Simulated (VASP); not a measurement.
# InAg3: single point with PBE

The system is InAg3.

```xyz
4
Lattice="4.1440 0.0000 0.0000 0.0000 4.1440 0.0000 0.0000 0.0000 4.1440" Properties=species:S:1:pos:R:3 pbc="T T T"
In    0.0000    0.0000    0.0000
Ag    0.0000    2.0720    2.0720
Ag    2.0720    0.0000    2.0720
Ag    2.0720    2.0720    0.0000
```

```
Program                : VASP 6.6.1
Task                   : single point
Functional             : PBE
Potentials or basis    : VASP PAW PBE potentials, release 64 (In_d, Ag)
Cutoff                 : 520 eV
k mesh                 : 4 × 4 × 4
Occupations            : gaussian, width 0.1 eV
Spin                   : no spin polarisation
Dipole correction      : no
Further INCAR settings : ALGO = Normal; EDIFF = 1e-06; NBANDS = 31
```

```
Pressure               : 6.7 GPa
Band gap on the k mesh : none (metal or under the smearing width)
```

Levels at points of the mesh, in eV from the Fermi level:
| k point | band 19 | band 20 | band 21 | band 22 | band 23 | band 24 | band 25 | band 26 | band 27 | band 28 |
| --- | --- | --- | --- | --- | --- | --- | --- | --- | --- | --- |
| (0.00, 0.00, 0.00) | -3.44 | -3.44 | -3.44 | -0.32 | -0.32 | -0.32 | 3.00 | 4.69 | 4.69 | 8.08 |
| (0.50, 0.00, 0.00) | -4.49 | -4.44 | -4.04 | -3.44 | 3.20 | 3.20 | 3.36 | 4.23 | 4.23 | 5.62 |
| (0.50, 0.50, 0.00) | -4.48 | -4.37 | -3.24 | -2.65 | -1.82 | -1.82 | 5.54 | 5.55 | 6.93 | 6.93 |
| (0.50, 0.50, 0.50) | -3.66 | -3.66 | -2.42 | -2.42 | -2.42 | -0.95 | -0.46 | 1.87 | 1.87 | 1.87 |

Run time: 14 s on 1 thread of AMD EPYC 9R45 (Zen 5) (shared host), peak memory 0.15 GiB.

Caveat: the k mesh is coarse (spacing up to 0.38 Å⁻¹), so the values aren't converged.
